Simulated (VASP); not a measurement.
# Hg4Pt (Im-3m) in VASP: further runs

The runs below take Hg4Pt through single point, with r2SCAN.

Everything below comes from runs of VASP 6.6.1. Logs are shortened: lines on timing, memory, paths and dates and some standing lists are left out, and cuts for length are marked.

### Step 1. The cell of the first run

It takes space group Im-3m (No. 229, cubic). Conventional cell: a = 6.022 Å, b = 6.022 Å, c = 6.022 Å, α = 90.00°, β = 90.00°, γ = 90.00°. Hg (site symmetry -3m) has 2 Pt at 2.61 Å and 6 Hg at 3.01 Å within 3.4 Å. Within 3.4 Å of Pt (site symmetry m-3m) lie 8 Hg at 2.61 Å.

### Step 2. Single point, r2SCAN (21.84 Å³/atom)

POSCAR

```
Hg4Pt
1.0
   -3.0111039876      3.0111039876      3.0111039876
    3.0111039876     -3.0111039876      3.0111039876
    3.0111039876      3.0111039876     -3.0111039876
Hg Pt
4 1
Direct
    0.5000000000      0.5000000000      0.5000000000
    0.5000000000      0.0000000000      0.0000000000
    0.0000000000      0.0000000000      0.5000000000
    0.0000000000      0.5000000000      0.0000000000
    0.0000000000      0.0000000000      0.0000000000
```

INCAR.step1

```
PREC = Accurate
ENCUT = 520
ISMEAR = 0
SIGMA = 0.1
LREAL = False
LASPH = True
NELM = 100
NBANDS = 37
GGA = PE
ALGO = Normal
EDIFF = 1E-4
LWAVE = True
LCHARG = False
```

INCAR.step2

```
PREC = Accurate
ENCUT = 520
EDIFF = 1E-6
ISMEAR = 0
SIGMA = 0.1
LREAL = False
LASPH = True
NELM = 100
ALGO = Normal
ISIF = 2
LWAVE = False
LCHARG = False
METAGGA = R2SCAN
LMIXTAU = True
NBANDS = 37
ISTART = 1
```

KPOINTS

```
Automatic mesh
0
Gamma
  8 8 8
```

Potentials or basis: VASP PAW PBE potentials, release 64 (Hg, Pt).

The run is started by

```bash
$ cat potpaw_PBE.64/Hg/POTCAR potpaw_PBE.64/Pt/POTCAR > POTCAR
$ cp INCAR.step1 INCAR
$ mpirun -np 1 vasp_std > vasp.out
$ cp INCAR.step2 INCAR
$ mpirun -np 1 vasp_std > vasp.out
```

OUTCAR:

```text
PREC = Accurate
   ENCUT = 520
   EDIFF = 1E-6
   ISMEAR = 0
   LREAL = False
   LASPH = True
   NELM = 100
   ISIF = 2
   METAGGA = R2SCAN
   ISTART = 1

 ion  position               nearest neighbor table
   1  0.500  0.500  0.500-   5 2.61   5 2.61   4 3.01   2 3.01   2 3.01   4 3.01   3 3.01   3 3.01

   2  0.500  0.000  0.000-   5 2.61   5 2.61   4 3.01   1 3.01   1 3.01   3 3.01   3 3.01   4 3.01

   3  0.000  0.000  0.500-   5 2.61   5 2.61   4 3.01   1 3.01   2 3.01   4 3.01   2 3.01   1 3.01

   4  0.000  0.500  0.000-   5 2.61   5 2.61   3 3.01   1 3.01   2 3.01   3 3.01   1 3.01   2 3.01

   5  0.000  0.000  0.000-   1 2.61   2 2.61   3 2.61   4 2.61   3 2.61   4 2.61   2 2.61   1 2.61

  LATTYP: Found a body centered cubic cell.
 ALAT       =     6.0222079752

  Lattice vectors:

 A1 = (  -3.0111039876,   3.0111039876,   3.0111039876)
 A2 = (   3.0111039876,  -3.0111039876,   3.0111039876)
 A3 = (   3.0111039876,   3.0111039876,  -3.0111039876)

Analysis of symmetry for initial positions (statically):
=====================================================================
 Subroutine PRICEL returns:
 Original cell was already a primitive cell.

 Routine SETGRP: Setting up the symmetry group for a
 body centered cubic supercell.

 Subroutine GETGRP returns: Found 48 space group operations
 (whereof 48 operations were pure point group operations)
 out of a pool of 48 trial point group operations.

The static configuration has the point symmetry O_h .

Analysis of symmetry for dynamics (positions and initial velocities):
=====================================================================
 Subroutine PRICEL returns:
 Original cell was already a primitive cell.

 Routine SETGRP: Setting up the symmetry group for a
 body centered cubic supercell.

 Subroutine GETGRP returns: Found 48 space group operations
 (whereof 48 operations were pure point group operations)
 out of a pool of 48 trial point group operations.

The dynamic configuration has the point symmetry O_h .

 Subroutine INISYM returns: Found 48 space group operations
 (whereof 48 operations are pure point group operations),
 and found     1 'primitive' translations

[... 98 lines left out ...]
   ENCUT  =  520.0 eV  38.22 Ry    6.18 a.u.   9.70  9.70  9.70*2*pi/ulx,y,z
   NELM   =    100;   NELMIN=  2; NELMDL=  0     # of ELM steps
   EDIFF  = 0.1E-05   stopping-criterion for ELM
   LREAL  =      F    real-space projection
   EDIFFG = 0.1E-04   stopping-criterion for IOM
   NSW    =      0    number of steps for IOM
   IBRION =     -1    ionic relax: 0-MD 1-quasi-New 2-CG
   NFREE  =      0    steps in history (QN), initial steepest desc. (CG)
   ISIF   =      2    stress and relaxation
   ISYM   =      2    0-nonsym 1-usesym 2-fastsym
   POTIM  = 0.5000    time-step for ionic-motion
   TEBEG  =    0.0;   TEEND  =   0.0 temperature during run
   PSTRESS=    0.0 pullay stress
   NELECT =      58.0000    total number of electrons
   NUPDOWN=      -1.0000    fix difference up-down
   EMIN   =  10.00;   EMAX   =-10.00  energy-range for DOS
   EFERMI =   0.00;   METHOD = LEGACY
   ISMEAR =     0;   SIGMA  =   0.10  broadening in eV -4-tet -1-fermi 0-gaus
   EFERMI_NEDOS =   21; number of points for ismear=-14 and -15
   IALGO  =     38    algorithm
   IMIX   =      4    mixing-type and parameters
     AMIX     =   0.40;   BMIX     =  1.00
     AMIX_MAG =   1.60;   BMIX_MAG =  1.00
  volume/ion in A,a.u.               =      21.84       147.39
  Fermi-wavevector in a.u.,A,eV,Ry     =   1.325781  2.505363 23.914891  1.757695
  Thomas-Fermi vector in A             =   2.455216
   LORBIT       =      0    0 simple, 1 ext, 2 COOP (PROOUT), +10 PAW based schemes
   METAGGA = R2SCAN    functional components
   LHFCALC =     F    Hartree Fock is set to
   AEXX    =    0.0000 exact exchange contribution
   IVDW    =     0    specifies the selected vdW correction
   LEPSILON=     F    determine dielectric tensor
   LRPA    =     F    only Hartree local field effects (RPA)
 non-spin polarized calculation
 Gauss-broadening in eV      SIGMA  =   0.10
  energy-cutoff  :      520.00
  volume of cell :      109.20
 maximum number of plane-waves:      2988
   NGX = 19   NGY = 19   NGZ = 19

 number of electron      57.9999989 magnetization

 Free energy of the ion-electron system (eV)
  ---------------------------------------------------
  ext. energy  EPLUGINS =         0.00000000
  ---------------------------------------------------
  free energy    TOTEN  =      -248.91755549 eV

  energy without entropy =     -248.91220453  energy(sigma->0) =     -248.91488001

 E-fermi :   4.1032     XC(G=0): -11.8171

 val. band max:        4.0257642479   @ k =   0.5000   0.5000   0.3750
 cond. band min:       4.1229424562   @ k =   0.1250   0.0000   0.0000
 fundamental gap:      0.0971782083
 Fermi energy:         4.1032365488

 k-point     1 :       0.0000    0.0000    0.0000
  band No.  band energies     occupation
      1      -6.6199      2.00000
      2      -5.2355      2.00000
      3      -5.2355      2.00000
      4      -5.1255      2.00000
      5      -5.1255      2.00000
      6      -5.1255      2.00000
[... 949 lines left out ...]
     36      13.1630      0.00000
     37      13.2878      0.00000

 [... further k-points ...]

------------------------ aborting loop because EDIFF is reached ----------------------------------------

  FORCE on cell =-STRESS in cart. coord.  units (eV):
  Direction    XX          YY          ZZ          XY          YZ          ZX
  --------------------------------------------------------------------------------------
  -------------------------------------------------------------------------------------
  Total       10.5378200     10.5378200     10.5378200      0.0000000      0.0000000      0.0000000
  in kB      154.6052024    154.6052024    154.6052024      0.0000000      0.0000000      0.0000000
  external PRESSURE =     154.6052024 kB  Pullay stress =       0.0000000 kB

 VOLUME and BASIS-vectors are now :
 -----------------------------------------------------------------------------
  energy-cutoff  :      520.00
  volume of cell :      109.20
      direct lattice vectors                 reciprocal lattice vectors
    -3.011103988  3.011103988  3.011103988     0.000000000  0.166052053  0.166052053
     3.011103988 -3.011103988  3.011103988     0.166052053  0.000000000  0.166052053
     3.011103988  3.011103988 -3.011103988     0.166052053  0.166052053  0.000000000

 POSITION                                       TOTAL-FORCE (eV/Angst)
 -----------------------------------------------------------------------------------
      1.50555      1.50555      1.50555        -0.000000      0.000000      0.000000
     -1.50555      1.50555      1.50555         0.000000      0.000000      0.000000
      1.50555      1.50555     -1.50555         0.000000     -0.000000      0.000000
      1.50555     -1.50555      1.50555        -0.000000     -0.000000     -0.000000
      0.00000      0.00000      0.00000        -0.000000     -0.000000     -0.000000
 -----------------------------------------------------------------------------------
    total drift:                                0.000000     -0.000000      0.000000

  FREE ENERGIE OF THE ION-ELECTRON SYSTEM (eV)
  ---------------------------------------------------
  free  energy   TOTEN  =      -248.9175554925 eV

  energy  without entropy=     -248.9122045326  energy(sigma->0) =     -248.91488001
```

OSZICAR.step1:

```text
N       E                     dE             d eps       ncg     rms          rms(c)
DAV:   1     0.496270120537E+03    0.49627E+03   -0.29588E+04  2146   0.153E+03
DAV:   2     0.103775135312E+02   -0.48589E+03   -0.46749E+03  2264   0.405E+02
DAV:   3    -0.682258169410E+01   -0.17200E+02   -0.17050E+02  2447   0.826E+01
DAV:   4    -0.694272295613E+01   -0.12014E+00   -0.12008E+00  2297   0.593E+00
DAV:   5    -0.694377426234E+01   -0.10513E-02   -0.10513E-02  2354   0.568E-01    0.184E+01
DAV:   6    -0.646688890893E+01    0.47689E+00   -0.80964E-01  2322   0.836E+00    0.118E+01
DAV:   7    -0.636202143877E+01    0.10487E+00   -0.53784E-01  2296   0.432E+00    0.229E+00
DAV:   8    -0.634928425918E+01    0.12737E-01   -0.10731E-01  2337   0.200E+00    0.724E-01
DAV:   9    -0.634719718118E+01    0.20871E-02   -0.13366E-02  2277   0.102E+00    0.171E-01
DAV:  10    -0.634722327769E+01   -0.26097E-04   -0.55592E-04  2165   0.132E-01
   1 F= -.63472233E+01 E0= -.63444357E+01  d E =-.557521E-02
```

Run time: 10 min. Hardware: 1 thread of Intel Xeon 8259CL, shared host; peak memory 0.32 GiB.

Results:

```yaml
Free_energy: -248.9176 eV
Pressure: 15.5 GPa
Band_gap_on_the_k_mesh: zero (bands 29 and 30 overlap by 0.74 eV)
```

Caveat: the cell stands under pressure; the PAW data sets were made with another functional, which shifts forces and pressure a little; spin-orbit coupling is left out, which moves the levels of the heavy elements.

### Step 3. Single point, r2SCAN (22.59 Å³/atom)

This run uses another cell than the first one, of 22.59 Å³/atom.

POSCAR, as its differences from that of step 2:

```diff
@@ -2,5 +2,5 @@
 1.0
-   -3.0111039876      3.0111039876      3.0111039876
-    3.0111039876     -3.0111039876      3.0111039876
-    3.0111039876      3.0111039876     -3.0111039876
+   -3.0449394487      3.0449394487      3.0449394487
+    3.0449394487     -3.0449394487      3.0449394487
+    3.0449394487      3.0449394487     -3.0449394487
 Hg Pt
```

INCAR.step1

```
SYSTEM = Hg4Pt
  PREC = Accurate
  ENCUT = 520
  ISMEAR = 0
  SIGMA = 0.1
  LREAL = .False.
  LASPH = .True.
  NELM = 60
  NBANDS = 37
  GGA = PE
  ALGO = Normal
  EDIFF = 1E-4
  LWAVE = .True.
  LCHARG = .False.
```

INCAR.step2

```
SYSTEM = Hg4Pt
  PREC = Accurate
  ENCUT = 520
  EDIFF = 1E-6
  ISMEAR = 0
  SIGMA = 0.1
  LREAL = .False.
  LASPH = .True.
  NELM = 60
  ALGO = Normal
  ISIF = 2
  LWAVE = .False.
  LCHARG = .False.
  METAGGA = R2SCAN
  LMIXTAU = .True.
  NBANDS = 37
  ISTART = 1
```

KPOINTS

```
regular mesh
0
Gamma
  8 8 8
  0 0 0
```

Potentials or basis: VASP PAW PBE potentials, release 64 (Hg, Pt).

The run is started by

```bash
$ cat potpaw_PBE.64/Hg/POTCAR potpaw_PBE.64/Pt/POTCAR > POTCAR
$ cp INCAR.step1 INCAR
$ mpirun -np 1 vasp_std > vasp.out
$ cp INCAR.step2 INCAR
$ mpirun -np 1 vasp_std > vasp.out
```

It took 9.2 min on 1 thread of Intel Xeon 8259CL, shared host; peak memory 0.32 GiB.

It converged, with:

```yaml
Free_energy: -249.2204 eV
Pressure: 10.6 GPa
Band_gap_on_the_k_mesh: zero (bands 29 and 30 overlap by 0.71 eV)
```

Levels at points of the mesh, in eV from the Fermi level:
```tsv
k point	band 26	band 27	band 28	band 29	band 30	band 31	band 32	band 33
(0.00, 0.00, 0.00)	-2.51	-0.12	-0.12	-0.12	1.08	1.08	1.08	2.15
(0.50, 0.00, 0.00)	-2.96	-2.85	-2.57	0.07	0.90	1.38	3.81	4.87
(0.50, 0.50, 0.50)	-4.20	-3.76	-3.76	-3.76	-0.59	-0.59	3.47	5.59
```

Caveat: the cell stands under pressure; the PAW data sets were made with another functional, which shifts forces and pressure a little; spin-orbit coupling is left out, which moves the levels of the heavy elements.

(Part 1 of 2 ends here.)

The gap in the log of VASP goes by the Fermi energy; the results here count the filled bands.